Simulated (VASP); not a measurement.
# CuAgOF with PBE: from relaxation to properties, part 4 of 7

Aim: relax CuAgOF, then compute properties on the relaxed cell. The cell is invented: it takes the structure of a Materials Project entry for LiCuOF (space group 123 there), with some of its atoms replaced by other elements, volume scaled by an estimate. It may not be a known or stable phase.

VASP 6.6.1; PBE, no spin polarisation; plane waves and PAW (Ag, Cu, F, O); invented cell.

Still holding for the runs below: This run has no spin polarisation, although Cu can carry a moment. Its electron count is odd, so without a moment it is a metal by construction. Oxides and halides of Cu are often magnetic insulators, and a metal at this level, without U or exact exchange, may be an artefact.

So far. Step 4 (Single point with fields (PBE)): In this run the pressure is 0.21 GPa, small enough to go on. Step 5 (Bands along the symmetry lines (PBE)): There is no gap at this level. The relaxed cell has a = 3.253, c = 4.677 Å (conventional setting).

## 6. Total and projected DOS (PBE)

A density of states needs more k-points than a total energy; ISMEAR = -5 takes tetrahedra, and LORBIT projects the states on the PAW spheres. The mesh is finer than in the run before.

INCAR reads:

```
SYSTEM = CuAgOF
PREC = Accurate
ENCUT = 520
EDIFF = 1E-06
NELM = 100
ISMEAR = -5
SIGMA = 0.05
LREAL = .FALSE.
ALGO = Normal
GGA = PE
NBANDS = 31
LORBIT = 11
LWAVE = .FALSE.
LCHARG = .FALSE.
KPAR = 2
NEDOS = 2001
```

POSCAR reads:

```
CuAgOF
1.0
    3.2526161501      0.0000000000      0.0000000000
    0.0000000000      3.2526161501      0.0000000000
    0.0000000000      0.0000000000      4.6770524075
Ag Cu F O
1 1 1 1
Direct
    0.5000000000      0.5000000000      0.5000000000
    0.0000000000      0.0000000000      0.0000000000
    0.0000000000      0.0000000000      0.5000000000
    0.5000000000      0.5000000000      0.0000000000
```

KPOINTS reads:

```
Automatic mesh
0
Gamma
10 10 7
0 0 0
```

Potentials, in the order of the species: Ag, Cu, F and O (PBE family, release 64).

Launch:

```
mpirun -np 2 vasp_std
```

The program printed:

```text
[... set-up lines as in an earlier step ...]
 entering main loop
       N       E                     dE             d eps       ncg     rms          rms(c)
DAV:   1     0.291893434449E+03    0.29189E+03   -0.16861E+04  5567   0.144E+03
DAV:   2     0.559923312868E+01   -0.28629E+03   -0.26001E+03  5530   0.350E+02
DAV:   3    -0.183297889515E+02   -0.23929E+02   -0.23074E+02  6063   0.997E+01
DAV:   4    -0.188155853814E+02   -0.48580E+00   -0.48457E+00  6011   0.141E+01
DAV:   5    -0.188253139585E+02   -0.97286E-02   -0.97292E-02  6436   0.205E+00    0.160E+01
DAV:   6    -0.205751223808E+02   -0.17498E+01   -0.21702E+01  6917   0.832E+01    0.143E+01
DAV:   7    -0.152473336291E+02    0.53278E+01   -0.70166E+00  7072   0.749E+01    0.715E+00
DAV:   8    -0.151198763495E+02    0.12746E+00   -0.18314E+00  7854   0.318E+01    0.590E+00
DAV:   9    -0.162043803775E+02   -0.10845E+01   -0.62875E+00  6825   0.417E+01    0.759E+00
DAV:  10    -0.150793244375E+02    0.11251E+01   -0.16610E+00  6622   0.483E+01    0.173E+00
DAV:  11    -0.150778641176E+02    0.14603E-02   -0.38277E-01  7506   0.939E+00    0.233E+00
DAV:  12    -0.150471147408E+02    0.30749E-01   -0.23214E-02  8013   0.242E+00    0.157E+00
DAV:  13    -0.150391174230E+02    0.79973E-02   -0.32235E-03  8072   0.972E-01    0.132E+00
DAV:  14    -0.150332821756E+02    0.58352E-02   -0.15052E-03  7455   0.936E-01    0.103E+00
DAV:  15    -0.150275728347E+02    0.57093E-02   -0.32361E-02  7286   0.383E+00    0.458E-01
DAV:  16    -0.150258114015E+02    0.17614E-02   -0.30396E-03  7849   0.597E-01    0.193E-01
DAV:  17    -0.150255070142E+02    0.30439E-03   -0.68892E-05  8101   0.153E-01    0.166E-01
DAV:  18    -0.150252763401E+02    0.23067E-03   -0.92119E-05  7404   0.176E-01    0.983E-02
DAV:  19    -0.150251240438E+02    0.15230E-03   -0.80933E-05  8121   0.172E-01    0.350E-02
DAV:  20    -0.150251291965E+02   -0.51527E-05   -0.17441E-05  7161   0.329E-02    0.310E-02
DAV:  21    -0.150251098305E+02    0.19366E-04   -0.67001E-06  5132   0.421E-02    0.114E-02
DAV:  22    -0.150251020627E+02    0.77678E-05   -0.15308E-06  2935   0.231E-02    0.299E-03
DAV:  23    -0.150251036429E+02   -0.15801E-05   -0.46894E-07  2828   0.719E-03    0.329E-03
DAV:  24    -0.150251022561E+02    0.13868E-05   -0.19790E-07  2807   0.646E-03    0.158E-03
DAV:  25    -0.150251028992E+02   -0.64314E-06   -0.70345E-08  2751   0.366E-03
   1 F= -.15025103E+02 E0= -.15025103E+02  d E =0.000000E+00
 -----------------------------------------------------------------------------
|                                                                             |
|           W    W    AA    RRRRR   N    N  II  N    N   GGGG   !!!           |
|           W    W   A  A   R    R  NN   N  II  NN   N  G    G  !!!           |
|           W    W  A    A  R    R  N N  N  II  N N  N  G       !!!           |
|           W WW W  AAAAAA  RRRRR   N  N N  II  N  N N  G  GGG   !            |
|           WW  WW  A    A  R   R   N   NN  II  N   NN  G    G                |
|           W    W  A    A  R    R  N    N  II  N    N   GGGG   !!!           |
|                                                                             |
|     Tetrahedron method does not include variations of the Fermi             |
|     occupations, so forces and stress will be inaccurate. We suggest        |
|     using a different smearing scheme ISMEAR = 1 or 2 for metals in         |
|     relaxations.                                                            |
|                                                                             |
 -----------------------------------------------------------------------------
```

Run time: 70 s. Hardware: 2 MPI ranks of Intel Xeon Platinum 8259CL at 2.50GHz (Skylake/Cascade Lake), shared host; peak memory 0.49 GiB; 2.3 min of CPU time.

From OUTCAR (step 6):

```text
   k-points           NKPTS =     84   k-points in BZ     NKDIM =     84   number of bands    NBANDS=     31

   NELECT =      35.0000    total number of electrons

 E-fermi :   4.5506

 k-point     1 :       0.0000    0.0000    0.0000
  band No.  band energies     occupation
    ...
     14       2.8620      2.00000
     15       3.2739      2.00000
     16       3.4380      2.00000
     17       3.5433      2.00000
     18       3.5433      2.00000
     19       4.3615      0.32926
     20       9.5661      0.00000
     21      12.4146      0.00000
     22      16.8039      0.00000
     23      18.1848      0.00000
    ...

  Total        0.0721321      0.0721321     -0.0423793      0.0000000      0.0000000     -0.0000000
  in kB        2.3356163      2.3356163     -1.3722273      0.0000000      0.0000000     -0.0000000
  external PRESSURE =       1.0996684 kB  Pullay stress =       0.0000000 kB

  FREE ENERGIE OF THE ION-ELECTRON SYSTEM (eV)
  ---------------------------------------------------
  free  energy   TOTEN  =       -15.0251028992 eV

  energy  without entropy=      -15.0251028992  energy(sigma->0) =      -15.02510290

[... 7 parts as in an earlier step ...]

[... 10 further parts left out ...]
```

With tetrahedra the forces and stress of a metal are not exact derivatives of the energy.

This step gave:

| Item | Value |
| --- | --- |
| SCF cycles | 25 |
| irreducible k-points | 84 |
| free energy (TOTEN) | -15.03 eV |
| Fermi energy | 4.551 eV |
| pressure | 0.1100 GPa |
| DOS at the Fermi level | 3.207 states/eV/cell |

The density of states has structure finer than the step of the table below, so its rows give means over 1 eV, whole bins alone (the curve runs from -12.0 to 7.92 eV). Peaks (eV: height): total -5.8: 7.47, -4.2: 4.98, -2.0: 12.1, -1.0: 28.6; Cu d -1.0: 24.6; Ag d -2.0: 9.10; O p -4.2: 1.57, -3.6: 1.47, -2.0: 0.706, -0.1: 0.727; F p -6.3: 2.03, -5.8: 4.08, -4.2: 0.598, -1.0: 0.559.

States under -12.0 eV and over 7.9 eV are left out. The density of states by energy, zero at the Fermi level; means over each step; values in states/eV/cell:

```
energy (eV)  total     Cu d     Ag d      O p      F p     Cu s     Ag s
         -8      0        0        0        0        0        0        0
         -7  0.385  0.00328   0.0536  0.00293    0.191   6.0e-4   0.0311
         -6   4.64   0.0536    0.610    0.109     2.42   0.0748   0.0739
         -5   1.79   0.0393    0.376    0.282    0.604   0.0148   0.0286
         -4   3.63    0.446    0.637     1.21    0.234   0.0605   0.0192
         -3   2.61    0.260     1.19    0.579   0.0868  0.00627  0.00384
         -2   6.44    0.569     4.74    0.342    0.276   0.0184   0.0216
         -1   9.26     6.74     1.22    0.408    0.327   0.0294   0.0245
          0   3.14     1.46    0.596    0.580    0.201   0.0218   0.0192
          1  0.141   0.0218  0.00623   0.0269  0.00602   0.0135   0.0144
          2  0.225  0.00689  0.00341   0.0353   0.0175   0.0296   0.0265
          3  0.376  0.00917  0.00546   0.0630   0.0316   0.0456   0.0409
          4  0.691   0.0119   0.0146    0.116   0.0470   0.0907   0.0747
          5   1.17   0.0126   0.0196    0.150   0.0727    0.242   0.0994
          6   1.26   0.0102   0.0144    0.128    0.104    0.199    0.260
          7  0.571  0.00629  0.00966   0.0705   0.0485   0.0838   0.0817
```

The finer mesh and the other smearing move the Fermi level by -0.07 eV from the 7×7×5 run, one measure of the sampling error in the zero of the bands above. Of the states within 0.3 eV of the Fermi level, the largest shares in the PAW spheres are Cu d 44 %, O p 20 % and Ag d 20 %. The rest lies in smaller channels or between the spheres.

## 7. Core-level energies (PBE)

ICORELEVEL = 1 prints the core eigenvalues in the potential of the ground state.

INCAR reads:

```
SYSTEM = CuAgOF
PREC = Accurate
ENCUT = 520
EDIFF = 1E-06
NELM = 100
ISMEAR = 0
SIGMA = 0.05
LREAL = .FALSE.
ALGO = Normal
GGA = PE
NBANDS = 23
LORBIT = 11
LWAVE = .FALSE.
LCHARG = .FALSE.
KPAR = 2
ICORELEVEL = 1
```

POSCAR is that of step 6.

KPOINTS reads:

```
Automatic mesh
0
Gamma
7 7 5
0 0 0
```

Launch:

```
mpirun -np 2 vasp_std
```

The program printed:

```text
[... set-up lines as in an earlier step ...]
 entering main loop
       N       E                     dE             d eps       ncg     rms          rms(c)
DAV:   1     0.318268237755E+03    0.31827E+03   -0.17673E+04  1412   0.193E+03
DAV:   2     0.119278154110E+02   -0.30634E+03   -0.28877E+03  1464   0.431E+02
DAV:   3    -0.179623638590E+02   -0.29890E+02   -0.28710E+02  1721   0.139E+02
DAV:   4    -0.188191438759E+02   -0.85678E+00   -0.85492E+00  1495   0.238E+01
DAV:   5    -0.188388644360E+02   -0.19721E-01   -0.19718E-01  1777   0.356E+00    0.160E+01
DAV:   6    -0.204300849538E+02   -0.15912E+01   -0.37536E+01  1727   0.112E+02    0.140E+01
DAV:   7    -0.152434462171E+02    0.51866E+01   -0.10797E+01  1837   0.988E+01    0.721E+00
DAV:   8    -0.150660640945E+02    0.17738E+00   -0.20661E+00  2104   0.371E+01    0.501E+00
DAV:   9    -0.155841820726E+02   -0.51812E+00   -0.27428E+00  1954   0.377E+01    0.562E+00
DAV:  10    -0.153390960944E+02    0.24509E+00   -0.35716E+00  1749   0.710E+01    0.536E+00
DAV:  11    -0.150927778606E+02    0.24632E+00   -0.92390E-01  1781   0.237E+01    0.192E+00
DAV:  12    -0.150485705874E+02    0.44207E-01   -0.50364E-02  2158   0.396E+00    0.142E+00
DAV:  13    -0.150382974916E+02    0.10273E-01   -0.73535E-03  2012   0.170E+00    0.115E+00
DAV:  14    -0.150346550794E+02    0.36424E-02   -0.12045E-03  2165   0.707E-01    0.103E+00
DAV:  15    -0.150260232792E+02    0.86318E-02   -0.25040E-02  1947   0.347E+00    0.350E-01
DAV:  16    -0.150252249715E+02    0.79831E-03   -0.30116E-03  2183   0.823E-01    0.266E-01
DAV:  17    -0.150251023662E+02    0.12261E-03   -0.32479E-04  1709   0.158E-01    0.227E-01
DAV:  18    -0.150248544768E+02    0.24789E-03   -0.12892E-03  2159   0.493E-01    0.441E-02
DAV:  19    -0.150249254799E+02   -0.71003E-04   -0.58614E-04  2129   0.297E-01    0.151E-01
DAV:  20    -0.150248863657E+02    0.39114E-04   -0.96378E-04  1961   0.410E-01    0.102E-01
DAV:  21    -0.150248251545E+02    0.61211E-04   -0.17589E-04  1957   0.154E-01    0.655E-03
DAV:  22    -0.150248207247E+02    0.44298E-05   -0.13574E-05  1154   0.397E-02    0.271E-02
DAV:  23    -0.150248173505E+02    0.33742E-05   -0.76275E-06   942   0.386E-02    0.494E-03
DAV:  24    -0.150248169551E+02    0.39537E-06   -0.51984E-07   754   0.928E-03
   1 F= -.15024817E+02 E0= -.15021648E+02  d E =-.633885E-02
```

It took 20 s on 2 MPI ranks; peak memory 0.34 GiB; 39 s of CPU time.

Parts of OUTCAR (step 7):

```text
   NELECT =      35.0000    total number of electrons

 the core state eigenenergies are
   1-  1s -25315.3922  2s  -3719.0294  2p  -3334.5282  3s   -674.1085  3p   -547.8741
       3d   -348.9360  4s    -85.6786  4p    -49.1982
   2-  1s  -8842.2662  2s  -1054.3921  2p   -908.8603  3s   -106.5867  3p    -63.9905

   3-  1s   -650.4396
   4-  1s   -501.5472

 E-fermi :   4.6184

 k-point     1 :       0.0000    0.0000    0.0000
  band No.  band energies     occupation
    ...
     15       3.2835      2.00000
     16       3.4719      2.00000
     17       3.5696      2.00000
     18       3.5696      2.00000
     19       4.3661      2.00000
     20       9.5650      0.00000
     21      12.4153      0.00000
     22      16.8048      0.00000
     23      18.1868      0.00000

  Total        0.1082759      0.1082759      0.0093179      0.0000000      0.0000000      0.0000000
  in kB        3.5059388      3.5059388      0.3017099      0.0000000      0.0000000      0.0000000
  external PRESSURE =       2.4378625 kB  Pullay stress =       0.0000000 kB

  FREE ENERGIE OF THE ION-ELECTRON SYSTEM (eV)
  ---------------------------------------------------
  free  energy   TOTEN  =       -15.0248169551 eV

  energy  without entropy=      -15.0184781034  energy(sigma->0) =      -15.02164753

[... 9 parts as in an earlier step ...]

[... 8 further parts left out ...]
```

These are scalar-relativistic Kohn-Sham levels of the ground state, with no core hole, so they are not binding energies.

This step gave:

```yaml
scf_cycles: 24
bands: 23
irreducible_k_points: 30
free_energy_toten: -15.02 eV
fermi_energy: 4.618 eV
pressure: 0.2438 GPa
```

Kohn-Sham core levels. Core levels, by row:

```csv
atom,shell,level below the Fermi level (eV)
Ag1,1s,25320
Ag1,2s,3724
Ag1,2p,3339
Ag1,3s,678.7
Ag1,3p,552.5
Ag1,3d,353.6
Ag1,4s,90.3
Ag1,4p,53.82
Cu2,1s,8847
Cu2,2s,1059
Cu2,2p,913.5
Cu2,3s,111.2
Cu2,3p,68.61
F3,1s,655.1
O4,1s,506.2
```

(Continued in part 5 of 7.)

[Lines on the potential files, build, host, timing and source positions are cut from VASP's logs without a mark.]

[Logs are printed without paths, hosts, clocks, repeated set-up lines and the standing remarks that a program may print on its own settings, such as how far it seeks lower states.]

[Hosts, paths, dates, database ids (printed as entryN), source tags and the programs' standing remarks are cut or masked in the printed files.]

[A measured line is paired with the nearest computed mode of its activity, which favours agreement.]

[In band tables of VASP the shares of atoms and orbitals are scaled to a sum of 1 inside the atoms' spheres.]
